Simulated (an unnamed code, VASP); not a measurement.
# CsPbCl3 in two plane-wave programs

Wanted: the spread between two codes on one cell, functional and k mesh. The cell comes out of the VASP series on this material, whose earlier steps may have relaxed, scaled or displaced it; both programs get it as it stands.

Main program and level: unnamed code; plane waves, with VASP 6.6.1 beside it; single point at LDA, electric field gradients at LDA and dielectric response at LDA.

### 1. Set-up

Symmetry: Pm-3m, No. 221, cubic system. The conventional cell has a = 5.529 Å, b = 5.529 Å, c = 5.529 Å, α = 90.00°, β = 90.00°, γ = 90.00°. Nearest to Pb lie 6 Cl at 2.76 Å. Nearest to Cs lie 12 Cl at 3.91 Å. Nearest to Cl lie 2 Pb at 2.76 Å and 4 Cs at 3.91 Å. Farther neighbours and most contacts between anions are not listed.

### 2. The unnamed code: single point, LDA

The unnamed code runs on its default PAW (the set named soft_2) files.

With cell and atoms fixed, the geometry can't cause a difference; cores, projectors, grids and the points listed under the comparison can.

The input, input.yaml:

```yaml
crystal:
  lattice:
    - [5.5292101966, 0.0, 0.0]
    - [0.0, 5.5292101966, 0.0]
    - [0.0, 0.0, 5.5292101966]
  atoms:
    - { symbol: Pb, position: [0.5, 0.5, 0.5] }
    - { symbol: Cs, position: [0.0, 0.0, 0.0] }
    - { symbol: Cl, position: [0.5, 0.0, 0.5] }
    - { symbol: Cl, position: [0.0, 0.5, 0.5] }
    - { symbol: Cl, position: [0.5, 0.5, 0.0] }
hamiltonian:
  xc: lda
  pseudopotentials: { kind: paw }
kpoints:
  mp_grid: { grid: [4, 4, 4] }
scf:
  occupations: { method: fermi_dirac, width: 0.05 }
  n_extra_bands: 5
output:
  forces: true
  stress: true
  eigenvalues: true
```

Launch:

```console
$ dft run input.yaml --threads 2 --pin off --max-ram 4608MiB --backend cpu --events-out ev --progress --plain --runs-dir out
```

Numbers of over 12 decimals in the logs are rounded to 6 here.

The program printed:

```text
scf.n_extra_bands = 5 over 22 filled bands (N_el = 44.0): the run solves 27 bands
Engine: dft, aarch64-unknown-linux-gnu
Pseudopotentials: kind: paw
Pseudopotential: Pb, paw, valence charge 14, recommended cutoff 420 eV (normal), Pb.paw
Pseudopotential: Cs, paw, valence charge 9, recommended cutoff 420 eV (normal), Cs.paw
Pseudopotential: Cl, paw, valence charge 7, recommended cutoff 420 eV (normal), Cl.paw
Functional definition: SPW92
  exchange = slater_x
  correlation = pw_c
Crystal: 5 atoms, lattice volume = 169.040 Å³
Basis set: ecut = 420 eV, 3287 PW (Γ)
Bands: 27, of which v1, the nominal top of the filled ones, is band 22 counted from 1 (21 counted from 0)
Symmetry: 48 space group operations
Space group: Pm-3m (ITA 221), of the structure as read, at distance tolerance 5.5e-5 Å
k-points: 10 of 64
Non-local potential: Pb, projectors of the file, l = 0: 2, l = 1: 2, l = 2: 2, l = 3: 2
Non-local potential: Cs, projectors of the file, l = 0: 3, l = 1: 2, l = 2: 2, l = 3: 2
Non-local potential: Cl, projectors of the file, l = 0: 2, l = 1: 2, l = 2: 2
PAW form: soft (Blöchl's): semilocal exchange-correlation on the pseudo side does not see the compensation charge
PAW frozen core: Pb, regenerated for the run's functional, and the local potential with it (the file was generated under x = pbe(κ = 0.804, μ = 0.219515), c = pbe(β = 0.066725))
PAW frozen core: Cs, regenerated for the run's functional, and the local potential with it (the file was generated under x = pbe(κ = 0.804, μ = 0.219515), c = pbe(β = 0.066725))
PAW frozen core: Cl, regenerated for the run's functional, and the local potential with it (the file was generated under x = pbe(κ = 0.804, μ = 0.219515), c = pbe(β = 0.066725))
PAW one-centre angular grid: Pb, 590 points (default); XC on 64 Gauss nodes
PAW one-centre angular grid: Cs, 194 points (default); XC on 64 Gauss nodes
PAW one-centre angular grid: Cl, 110 points (default); XC on 64 Gauss nodes
Initial density: superposition of atomic densities (neutral atoms: chi_scale 0, normalization atom), corrected by the library's trained network
Initial wavefunctions: pseudopotential atomic-orbital guess
Functional: x = slater, c = lda
SCF iter   1: F=—  HF=-20246.759245 eV  |F-HF|=—  |Δ(HF+E_count)|=         —  Δρ=5.36e-3  dr2=5.43e-2  ethr=1.77e-3  ⟨swp⟩=7.9  Hψ=1451  notcnv=0
preconditioner: auto → Resta (q_TF=auto, 2.180 Å⁻¹)  ε∞=3.0  [insulator: Δε(μ)=1.466 eV  Ē_g=13.057 eV  σ=0.050 eV  W_gap=1.00  n_scr=26 (ndim 8)  ℏωp=18.5 eV  f_vac=0.057  D(μ)=0.00/eV (n_scr^D=0)  ε∞_Penn≈3.0]
SCF iter   2: F=—  HF=-20246.743613 eV  |F-HF|=—  |Δ(HF+E_count)|=   1.56e-2  Δρ=2.53e-3  dr2=8.54e-3  ethr=1.23e-4  ⟨swp⟩=2.3  Hψ=512  notcnv=0  defer=3
SCF iter   3: F=—  HF=-20246.741206 eV  |F-HF|=—  |Δ(HF+E_count)|=   2.41e-3  Δρ=5.70e-4  dr2=5.72e-4  ethr=1.94e-5  ⟨swp⟩=2.4  Hψ=477  notcnv=0  defer=4
SCF iter   4: F=—  HF=-20246.741126 eV  |F-HF|=—  |Δ(HF+E_count)|=   8.02e-5  Δρ=1.01e-4  dr2=2.59e-5  ethr=1.30e-6  ⟨swp⟩=2.5  Hψ=456  notcnv=0  defer=4
SCF iter   5: F=—  HF=-20246.741126 eV  |F-HF|=—  |Δ(HF+E_count)|=   4.52e-7  Δρ=3.19e-5  dr2=2.60e-6  ethr=5.89e-8  ⟨swp⟩=2.4  Hψ=490  notcnv=0  defer=4
SCF iter   6: F=-20246.741126 eV  HF=-20246.741126 eV  |F-HF|=3.22e-9  |Δ(HF+E_count)|=   7.15e-7  Δρ=4.86e-6  dr2=7.07e-8  ethr=2.27e-10  ⟨swp⟩=8.2  Hψ=1581  notcnv=0
SCF 1 converged in 6 iterations: F = -20246.741126 eV  dr2 = 7.07e-8
  greatest PAW one-centre occupation: 0.983 electrons in one spin orbital (limit 2), on the Pb atom at site 0 (counted from 0), in its partial waves of l = 2
SCF converged after 6 iterations
Free energy (F): -20246.741126 eV
Harris-Foulkes:  -20246.741126 eV  (|F-HF|=3.22e-9)
Internal energy: -20246.741126 eV  (E = F + TS)
E sigma→0 (E₀):  -20246.741126 eV
Entropy (-TS):   -0.000000 eV (-0.000 meV/atom)
Fermi energy:    5.153270 eV
--- Per-component energies (eV) ---
  E_band       = -230.265623
  E_kinetic    = 913.642101
  E_local      = -2627.448363  (includes V_loc(G=0)·N_el)
  E_nonlocal   = 477.624590
  E_hartree    = 990.029145
  E_xc         = -710.740776
  E_vxc        = -625.602110  (∫ρ·V_xc dr)
  E_paw        = -16877.787393  (= ΣΔE_a)
  E_vpaw       = -348.546493  (= ΣTr[D̂ρ^β])
  E_aug_tail   = 0.000343  (compensation charges beyond the density's cutoff)
  E_ewald      = -2412.825091
  E_core_change = 0.764318  (= ΣΔE_core)
  E_smearing   = -0.000000  (= −TS)
  E_closure    = -0.000000  (closes the sum)
  Σ components = -20246.741126   (vs F -20246.741126, Δ=0.00e0)
--- Forces (eV/Å), atoms counted from 1 ---
  atom   1  Pb     0.00000000    -0.00000000    -0.00000000
  atom   2  Cs     0.00000000     0.00000000     0.00000000
  atom   3  Cl    -0.00000000    -0.00000000    -0.00000000
  atom   4  Cl     0.00000000     0.00000000    -0.00000000
  atom   5  Cl    -0.00000000     0.00000000     0.00000000
  max |Σ_I F_I| component: 5.52e-29 eV/Å
--- Stress (GPa, compression-positive) ---
       -0.018446      -0.000000       0.000000
       -0.000000      -0.018446       0.000000
        0.000000       0.000000      -0.018446
  P = ⅓ Tr σ = -0.0184 GPa (-0.184 kbar)
--- Band table (eV; the first three rows and the last of 10) ---
  k-point 0: bands = [... 18 lower, 1.4892, 1.6241, 1.6241, 1.6241, 7.1803, 8.1463, 8.1463, 9.1297, ... 1 higher]
  k-point 1: bands = [... 18 lower, 1.4341, 1.5582, 1.5582, 1.7355, 7.7638, 8.5842, 8.5967, 9.0004, ... 1 higher]
  k-point 2: bands = [... 18 lower, 1.3863, 1.4859, 1.4859, 2.5850, 7.1911, 8.6129, 9.1655, 9.5107, ... 1 higher]
  k-point 9: bands = [... 18 lower, 1.9705, 1.9705, 1.9705, 4.4090, 5.9528, 5.9528, 5.9528, 8.9748, ... 1 higher]
```

Wall time 1.4 s (2 threads of Arm Neoverse V2, shared host); peak memory 0.41 GiB.

The column dr2 measures how far the density is from self-consistency, as an energy; F and HF (Harris–Foulkes) agree once it is small.

The run ends at a pressure of -0.02 GPa.

### 3. VASP: single point, LDA

The same cell, functional (in two slightly different forms), mesh and smearing now go to VASP, with its own data sets and cutoff.

Lines of VASP's logs that name or quote its potential files are left out.

The input, INCAR:

```
SYSTEM = CsPbCl3
PREC = Accurate
ENCUT = 400
EDIFF = 1E-06
NELM = 100
ISMEAR = -1
SIGMA = 0.05
LREAL = .FALSE.
ALGO = Normal
GGA = CA
NBANDS = 28
LORBIT = 11
LWAVE = .FALSE.
LCHARG = .TRUE.
ISIF = 2
LELF = .TRUE.
LVHAR = .TRUE.
```

The input, POSCAR:

```
CsPbCl3
1.0
    5.5292101966      0.0000000000      0.0000000000
    0.0000000000      5.5292101966      0.0000000000
    0.0000000000      0.0000000000      5.5292101966
Pb Cs Cl
1 1 3
Direct
    0.5000000000      0.5000000000      0.5000000000
    0.0000000000      0.0000000000      0.0000000000
    0.5000000000      0.0000000000      0.5000000000
    0.0000000000      0.5000000000      0.5000000000
    0.5000000000      0.5000000000      0.0000000000
```

The input, KPOINTS:

```
Automatic mesh
0
Gamma
4 4 4
0 0 0
```

The projector-augmented-wave data sets are Pb_d, Cs_sv and Cl (LDA family, release 64).

Launch:

```console
$ mpirun -np 2 vasp_std
```

The program printed:

```text
[banner, memory and clock lines left out]
running    2 mpi-ranks, on    1 nodes
 distrk:  each k-point on    2 cores,    1 groups
 distr:  one band on    1 cores,    2 groups

 POSCAR found type information on POSCAR PbCsCl
 POSCAR found :  3 types and       5 ions
 LDA part: xc-table for (Slater(with rela. corr.)+CA(PZ))
 , standard interpolation
 POSCAR, INCAR and KPOINTS ok, starting setup
 FFT: planning ... GRIDC
 FFT: planning ... GRID_SOFT
 FFT: planning ... GRID
 WAVECAR not read
 entering main loop
       N       E                     dE             d eps       ncg     rms          rms(c)
DAV:   1     0.371387555141E+03    0.37139E+03   -0.17205E+04   560   0.119E+03
DAV:   2     0.198605656266E+02   -0.35153E+03   -0.34023E+03   684   0.309E+02
DAV:   3    -0.186935244771E+02   -0.38554E+02   -0.38316E+02   684   0.111E+02
DAV:   4    -0.201254499977E+02   -0.14319E+01   -0.14259E+01   768   0.280E+01
DAV:   5    -0.201571305149E+02   -0.31681E-01   -0.31663E-01   728   0.340E+00    0.564E+00
DAV:   6    -0.194589187545E+02    0.69821E+00   -0.13793E+00   760   0.122E+01    0.363E+00
DAV:   7    -0.194066288488E+02    0.52290E-01   -0.45494E-01   812   0.407E+00    0.169E+00
DAV:   8    -0.194026363740E+02    0.39925E-02   -0.61676E-02   820   0.196E+00    0.234E-01
DAV:   9    -0.194005410488E+02    0.20953E-02   -0.11439E-02   820   0.885E-01    0.105E-01
DAV:  10    -0.194005735696E+02   -0.32521E-04   -0.10622E-03   732   0.224E-01    0.279E-02
DAV:  11    -0.194005765460E+02   -0.29764E-05   -0.76150E-05   712   0.580E-02    0.836E-03
DAV:  12    -0.194005755471E+02    0.99890E-06   -0.14872E-05   776   0.453E-02    0.522E-03
DAV:  13    -0.194005754509E+02    0.96175E-07   -0.18099E-06   444   0.958E-03
   1 F= -.19400575E+02 E0= -.19400575E+02  d E =-.230672E-07
```

Hardware: 2 MPI ranks of Intel Xeon Platinum 8488C (Sapphire Rapids), shared host.

Parts of OUTCAR (step 3):

```text
ion  position               nearest neighbor table
   1  0.500  0.500  0.500-   3 2.76   4 2.76   5 2.76   5 2.76   3 2.76   4 2.76
   2  0.000  0.000  0.000-
   3  0.500  0.000  0.500-   1 2.76   1 2.76
   4  0.000  0.500  0.500-   1 2.76   1 2.76
   5  0.500  0.500  0.000-   1 2.76   1 2.76

  LATTYP: Found a simple cubic cell.
 ALAT       =     5.5292101966

 Subroutine GETGRP returns: Found 48 space group operations
 (whereof 48 operations were pure point group operations)

The static configuration has the point symmetry O_h .

 Found     10 irreducible k-points:

   k-points           NKPTS =     10   k-points in BZ     NKDIM =     10   number of bands    NBANDS=     28

   dimension x,y,z NGX =    36 NGY =   36 NGZ =   36
   dimension x,y,z NGXF=    72 NGYF=   72 NGZF=   72

   ENCUT  =  400.0 eV  29.40 Ry    5.42 a.u.   9.02  9.02  9.02*2*pi/ulx,y,z

   NELECT =      44.0000    total number of electrons

 k-points in reciprocal lattice and weights: Automatic mesh
   0.00000000  0.00000000  0.00000000       0.016
   0.25000000  0.00000000  0.00000000       0.094
   0.50000000  0.00000000  0.00000000       0.047
   0.25000000  0.25000000  0.00000000       0.188
   0.50000000  0.25000000  0.00000000       0.188
   0.50000000  0.50000000  0.00000000       0.047
   0.25000000  0.25000000  0.25000000       0.125
   0.50000000  0.25000000  0.25000000       0.188
   0.50000000  0.50000000  0.25000000       0.094
   0.50000000  0.50000000  0.50000000       0.016

 average (electrostatic) potential at core
       1 -95.0802       2 -47.9426       3 -97.2588       4 -97.2588       5 -97.2588

 E-fermi :   2.8530

 k-point     1 :       0.0000    0.0000    0.0000
  band No.  band energies     occupation
    ...
     18      -0.8415      2.00000
     19      -0.8415      2.00000
     20      -0.7066      2.00000
     21      -0.7066      2.00000
     22      -0.7066      2.00000
     23       4.8595      0.00000
     24       5.8116      0.00000
     25       5.8116      0.00000
     26       6.8029      0.00000
     27       6.8029      0.00000
    ...

 k-point     2 :       0.2500    0.0000    0.0000
  band No.  band energies     occupation
    ...
     18      -0.8972      2.00000
     19      -0.8972      2.00000
     20      -0.7730      2.00000
     21      -0.7730      2.00000
     22      -0.5878      2.00000
     23       5.4421      0.00000
     24       6.2555      0.00000
     25       6.2629      0.00000
     26       6.6932      0.00000
     27       7.0220      0.00000
    ...

 k-point     3 :       0.5000    0.0000    0.0000
  band No.  band energies     occupation
    ...
     18      -0.9451      2.00000
     19      -0.9451      2.00000
     20      -0.8464      2.00000
     21      -0.8464      2.00000
     22       0.2765      2.00000
     23       4.8820      0.00000
     24       6.2889      0.00000
     25       6.8278      0.00000
     26       7.1932      0.00000
     27       7.1949      0.00000
    ...

  Total       -0.0112600     -0.0112600     -0.0112600     -0.0000000      0.0000000     -0.0000000
  in kB       -0.1067236     -0.1067236     -0.1067236     -0.0000000      0.0000000     -0.0000000
  external PRESSURE =      -0.1067236 kB  Pullay stress =       0.0000000 kB

  energy-cutoff  :      400.00
  volume of cell :      169.04
      direct lattice vectors                 reciprocal lattice vectors
     5.529210197  0.000000000  0.000000000     0.180857657  0.000000000  0.000000000
     0.000000000  5.529210197  0.000000000     0.000000000  0.180857657  0.000000000
     0.000000000  0.000000000  5.529210197     0.000000000  0.000000000  0.180857657

 POSITION                                       TOTAL-FORCE (eV/Angst)
 -----------------------------------------------------------------------------------
      2.76461      2.76461      2.76461         0.000000      0.000000      0.000000
      0.00000      0.00000      0.00000         0.000000      0.000000      0.000000
      2.76461      0.00000      2.76461         0.000000      0.000000      0.000000
      0.00000      2.76461      2.76461         0.000000      0.000000      0.000000
      2.76461      2.76461      0.00000         0.000000      0.000000      0.000000
 -----------------------------------------------------------------------------------
    total drift:                                0.000000      0.000000      0.000000

  FREE ENERGIE OF THE ION-ELECTRON SYSTEM (eV)
  ---------------------------------------------------
  free  energy   TOTEN  =       -19.4005754509 eV

  energy  without entropy=      -19.4005754278  energy(sigma->0) =      -19.40057544

 total charge
# of ion       s       p       d       tot
------------------------------------------
    1        1.517   0.482   9.863  11.862
    2        1.834   4.686   0.015   6.534
    3        1.598   3.500   0.000   5.098
    4        1.598   3.500   0.000   5.098
    5        1.598   3.500   0.000   5.098
--------------------------------------------------
tot          8.144  15.668   9.877  33.688

[... 3 further parts left out ...]
```

The run ends at a pressure of -0.01 GPa.

### 4. Differences

Known differences besides the PAW data sets themselves: the two LDA forms differ slightly; the cutoff is 420 eV in the unnamed code and 400 eV in VASP; the unnamed code makes its cores anew for this functional, VASP keeps those of its LDA data sets. Total energies have different zeros and are not compared.

Both answers:

| quantity | unnamed code | VASP | difference |
| --- | --- | --- | --- |
| pressure (GPa) | -0.02 | -0.01 | -0.01 |
| gap on the k mesh (eV) | 1.544 | 1.515 | +0.029 |

The unnamed code's pressure holds a Pulay correction of 0.01 GPa; VASP's holds none.

### 5. VASP: electric field gradients, LDA

Field gradients test the density near the nuclei, where the PAW reconstruction matters most.

The input, INCAR:

```
SYSTEM = CsPbCl3
PREC = Accurate
ENCUT = 400
EDIFF = 1E-07
NELM = 100
ISMEAR = -1
SIGMA = 0.05
LREAL = .FALSE.
ALGO = Normal
GGA = CA
NBANDS = 28
LORBIT = 11
LWAVE = .FALSE.
LCHARG = .FALSE.
KPAR = 2
LEFG = .TRUE.
LASPH = .TRUE.
```

POSCAR is that of step 3.

KPOINTS is that of step 3.

Launch:

```console
$ mpirun -np 2 vasp_std
```

The program printed:

```text
[banner, memory and clock lines left out]
running    2 mpi-ranks, on    1 nodes
[...]
LDA part: xc-table for (Slater(with rela. corr.)+CA(PZ))
 , standard interpolation
 POSCAR, INCAR and KPOINTS ok, starting setup
[...]
entering main loop
       N       E                     dE             d eps       ncg     rms          rms(c)
[... 1 cycle as in an earlier step ...]
DAV:   2     0.198605656267E+02   -0.35153E+03   -0.34023E+03   684   0.309E+02
DAV:   3    -0.186935244768E+02   -0.38554E+02   -0.38316E+02   684   0.111E+02
DAV:   4    -0.201254499975E+02   -0.14319E+01   -0.14259E+01   768   0.280E+01
DAV:   5    -0.201571305147E+02   -0.31681E-01   -0.31663E-01   728   0.340E+00    0.564E+00
[...]
DAV:  12    -0.194005746632E+02    0.99978E-06   -0.14868E-05   776   0.453E-02    0.522E-03
DAV:  13    -0.194005745936E+02    0.69605E-07   -0.20739E-06   724   0.958E-03    0.148E-03
DAV:  14    -0.194005745335E+02    0.60054E-07   -0.30445E-07   568   0.475E-03
ion   1
[...]
0.0000000     0.0000000    -0.0000000    30.7512381    -0.0000000   -53.2627067
     0.0000382     0.0000000    -0.0000000    30.7511271    -0.0000000   -53.2625145
     0.0000526     0.0000000    -0.0000000    30.7510600    -0.0000000   -53.2623983
     0.0000724     0.0000000    -0.0000000    30.7509486    -0.0000000   -53.2622054
     0.0000997     0.0000000    -0.0000000    30.7507652    -0.0000000   -53.2618877

ion   5
     0.0000000     0.0000000     0.0000000    -3.2440344     0.0000000     0.0000000
     0.0000382     0.0000000     0.0000000    -3.2440344     0.0000000     0.0000000
     0.0000526     0.0000000     0.0000000    -3.2440344     0.0000000     0.0000000
     0.0000724     0.0000000     0.0000000    -3.2440344     0.0000000     0.0000000
     0.0000997     0.0000000     0.0000000    -3.2440343     0.0000000     0.0000000

     0.0000000     0.0000000     0.0000000   -61.5024762     0.0000000     0.0000000
     0.0000382     0.0000000     0.0000000   -61.5022542     0.0000000     0.0000000
     0.0000526     0.0000000     0.0000000   -61.5021200     0.0000000     0.0000000
     0.0000724     0.0000000     0.0000000   -61.5018973     0.0000000     0.0000000
     0.0000997     0.0000000     0.0000000   -61.5015305     0.0000000     0.0000000

   1 F= -.19400575E+02 E0= -.19400575E+02  d E =-.230909E-07
```

From OUTCAR (step 5):

```text
  Total       -0.0123141     -0.0123141     -0.0123141      0.0000000     -0.0000000      0.0000000
  in kB       -0.1167147     -0.1167147     -0.1167147      0.0000000     -0.0000000      0.0000000
  external PRESSURE =      -0.1167147 kB  Pullay stress =       0.0000000 kB

  FREE ENERGIE OF THE ION-ELECTRON SYSTEM (eV)
  ---------------------------------------------------
  free  energy   TOTEN  =       -19.4005745335 eV

  energy  without entropy=      -19.4005745104  energy(sigma->0) =      -19.40057452

[... 3 parts as in an earlier step ...]

[... 1 further part left out ...]
[key lines of the parts left out:]
E-fermi :   2.8529
```

The run ends at a pressure of -0.01 GPa.

### 6. The unnamed code: electric field gradients, LDA

The same cell, functional (in two slightly different forms), mesh and smearing now go to the unnamed code, which takes its cutoff from its data sets.

The cell comes out of the VASP series on this material, whose earlier steps may have relaxed, scaled or displaced it; both programs get it as it stands.

Changes to input.yaml since step 2:

```diff
@@ -23 +23,2 @@
   eigenvalues: true
+  efg: {}
```

Launch:

```console
$ dft run input.yaml --threads 2 --pin off --max-ram 4608MiB --backend cpu --events-out ev --progress --plain --runs-dir out
```

The program printed:

```text
[...]
Cs, Pb: output.efg is read without spin–orbit coupling, which moves field gradients at and beside such atoms by some per cent and up to a factor of two; PAW files take it under magnetization.noncollinear and magnetization.spin_orbit
[...]
Crystal: 5 atoms, lattice volume = 169.040 Å³
Basis set: ecut = 420 eV, 3287 PW (Γ)
[...]
k-point 0: bands = [... 18 lower, 1.4892, 1.6241, 1.6241, 1.6241, 7.1803, 8.1463, 8.1463, 9.1297, ... 1 higher]
  k-point 1: bands = [... 18 lower, 1.4341, 1.5582, 1.5582, 1.7355, 7.7638, 8.5842, 8.5967, 9.0004, ... 1 higher]
  k-point 2: bands = [... 18 lower, 1.3863, 1.4859, 1.4859, 2.5850, 7.1911, 8.6129, 9.1655, 9.5107, ... 1 higher]
  k-point 9: bands = [... 18 lower, 1.9705, 1.9705, 1.9705, 4.4090, 5.9528, 5.9528, 5.9528, 8.9748, ... 1 higher]
[key lines of the parts left out:]
SCF converged after 6 iterations
Free energy (F): -20246.741126 eV
Fermi energy:    5.153270 eV
P = ⅓ Tr σ = -0.0184 GPa (-0.184 kbar)
```

Run time: 2.4 s. Hardware: 2 threads; peak memory 0.5 GiB.

The run ends at a pressure of -0.02 GPa.

### 7. Side by side

What differs besides the data sets and the points named for the pairs above, as far as they apply: the unnamed code adds the response of the frozen cores to the gradients, VASP leaves it out. Total energies have different zeros and are not compared.

The two programs side by side:

| quantity | unnamed code | VASP | difference |
| --- | --- | --- | --- |
| pressure (GPa) | -0.02 | -0.01 | -0.01 |
| gap on the k mesh (eV) | 1.544 | 1.515 | +0.029 |
| Vzz at Cl3 (V/Å²) | 79.6 | 78.0 | +1.5 |
| Vzz at Cl4 (V/Å²) | 79.6 | 78.0 | +1.5 |
| Vzz at Cl5 (V/Å²) | 79.6 | 78.0 | +1.5 |

The unnamed code's pressure holds a Pulay correction of 0.01 GPa; VASP's holds none.

(Continued in part 2 of 2.)

[Lines on the potential files, build, host, timing and source positions are cut from VASP's logs without a mark.]

[Logs are printed without paths, hosts, clocks, repeated set-up lines and the standing remarks that a program may print on its own settings, such as how far it seeks lower states.]

[Hosts, paths, dates, database ids (printed as entryN), source tags and the programs' standing remarks are cut or masked in the printed files.]
